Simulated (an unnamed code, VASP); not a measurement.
**One calculation of GaSn3, two programs**

The input INCAR:

```
SYSTEM = GaSn3
PREC = Accurate
ENCUT = 520
EDIFF = 1E-6
ISMEAR = -1
SIGMA = 0.05
LREAL = .False.
LASPH = .True.
NELM = 60
ALGO = Normal
ISIF = 2
LWAVE = .False.
LCHARG = .False.
METAGGA = R2SCAN
LMIXTAU = .True.
```

The input KPOINTS:

```
Automatic mesh
0
Gamma
  6 6 6
  0 0 0
```

Contents of POSCAR:

```
GaSn3
1.0
   -2.2724039500      2.2724039500      4.9107342500
    2.2724039500     -2.2724039500      4.9107342500
    2.2724039500      2.2724039500     -4.9107342500
Sn Ga
3 1
Direct
    0.5000000000      0.5000000000      0.0000000000
    0.2500000000      0.7500000000      0.5000000000
    0.7500000000      0.2500000000      0.5000000000
    0.0000000000      0.0000000000      0.0000000000
```

The input KPOINTS_OPT:

```
path GXYSGZS1NPY1Z,XP
10
line-mode
reciprocal
 0.0000000000  0.0000000000  0.0000000000  G
 0.5000000000 -0.5000000000  0.0000000000  X

 0.5000000000 -0.5000000000  0.0000000000  X
 0.5000000000 -0.5000000000  0.1070651699  Y

 0.5000000000 -0.5000000000  0.1070651699  Y
 0.3035325850 -0.3035325850  0.3035325850  S

 0.3035325850 -0.3035325850  0.3035325850  S
 0.0000000000  0.0000000000  0.0000000000  G

 0.0000000000  0.0000000000  0.0000000000  G
 0.5000000000  0.5000000000 -0.5000000000  Z

 0.5000000000  0.5000000000 -0.5000000000  Z
 0.6964674150  0.3035325850 -0.3035325850  S1

 0.6964674150  0.3035325850 -0.3035325850  S1
 0.5000000000  0.0000000000  0.0000000000  N

 0.5000000000  0.0000000000  0.0000000000  N
 0.7500000000 -0.2500000000 -0.2500000000  P

 0.7500000000 -0.2500000000 -0.2500000000  P
 0.8929348301  0.1070651699 -0.5000000000  Y1

 0.8929348301  0.1070651699 -0.5000000000  Y1
 0.5000000000  0.5000000000 -0.5000000000  Z

 0.5000000000 -0.5000000000  0.0000000000  X
 0.7500000000 -0.2500000000 -0.2500000000  P
```

The input input.yaml:

```yaml
crystal:
  lattice:
    - [-2.27240395, 2.27240395, 4.91073425]
    - [2.27240395, -2.27240395, 4.91073425]
    - [2.27240395, 2.27240395, -4.91073425]
  atoms:
    - { symbol: Sn, position: [0.5, 0.5, 0.0] }
    - { symbol: Sn, position: [0.25, 0.75, 0.5] }
    - { symbol: Sn, position: [0.75, 0.25, 0.5] }
    - { symbol: Ga, position: [0.0, 0.0, 0.0] }
hamiltonian:
  xc: r2scan
  pseudopotentials: { kind: paw }
kpoints:
  mp_grid: { grid: [6, 6, 6] }
  band_path:
    path:
      - [[0.0, 0.0, 0.0], [0.5, -0.5, 0.0], [0.5, -0.5, 0.1070651699], [0.303532585, -0.303532585, 0.303532585], [0.0, 0.0, 0.0], [0.5, 0.5, -0.5], [0.696467415, 0.303532585, -0.303532585], [0.5, 0.0, 0.0], [0.75, -0.25, -0.25], [0.8929348301, 0.1070651699, -0.5], [0.5, 0.5, -0.5]]
      - [[0.5, -0.5, 0.0], [0.75, -0.25, -0.25]]
    npoints: 14
scf:
  occupations: { method: fermi_dirac, width: 0.05 }
  n_extra_bands: 10
output:
  forces: true
  stress: true
  eigenvalues: true
  fatbands: true
  write_density: true
  write_potential: true
  elf: true
  volumetric_format: npy
```

The cell comes from a database or a generator and needn't be the stable form of this composition.

Alike in both runs: task band structure; functional r2SCAN; k mesh 6 × 6 × 6; occupations fermi-dirac, width 0.05 eV; no spin polarisation.

|  | VASP | unnamed code |
| --- | --- | --- |
| version | VASP 6.6.1 | unnamed code |
| potentials or method | VASP PAW PBE potentials, release 64 (Sn_d, Ga_d) | unnamed-code PAW |
| plane-wave cutoff (eV) | 520 | 500 |
| valence electrons in the cell | 55 | 55 |

|  | VASP | unnamed code | unnamed code less VASP |
| --- | --- | --- | --- |
| gap on the k mesh at the Fermi level (eV) | none | none | - |
| pressure (GPa) | 0.1 | 0.1 | -0.03 |
| largest component of the traceless stress (GPa) | 1.20 | 1.20 | -0.003 |

A gap of «none» marks a metal or a gap that the smearing closes.

Caveats: spin-orbit coupling is left out, which moves the levels of the heavy elements; the PAW data sets were made with another functional, which shifts forces and pressure a little (VASP); the PAW data sets come from PBE, with cores solved anew for the run's functional, which leaves a small shift of forces and pressure (unnamed code).

Cost of the runs:

|  | VASP | unnamed code |
| --- | --- | --- |
| wall time | not given | 28 s |
| run on | 1 core | 2 threads |
| processor | Intel Xeon Platinum 8488C (Sapphire Rapids) | Arm Neoverse V2 |
| launch command | `mpirun -np 1 vasp_std > vasp.out` | `dft run input.yaml --threads 2 --pin off --max-ram 5632MiB --backend cpu --events-out ev --progress --plain --runs-dir out` |

Each time is that of a single run on a host shared with other jobs, which can slow it. A run may also have computed things that aren't shown. The unnamed code was a development build. These times show the scale of the cost.
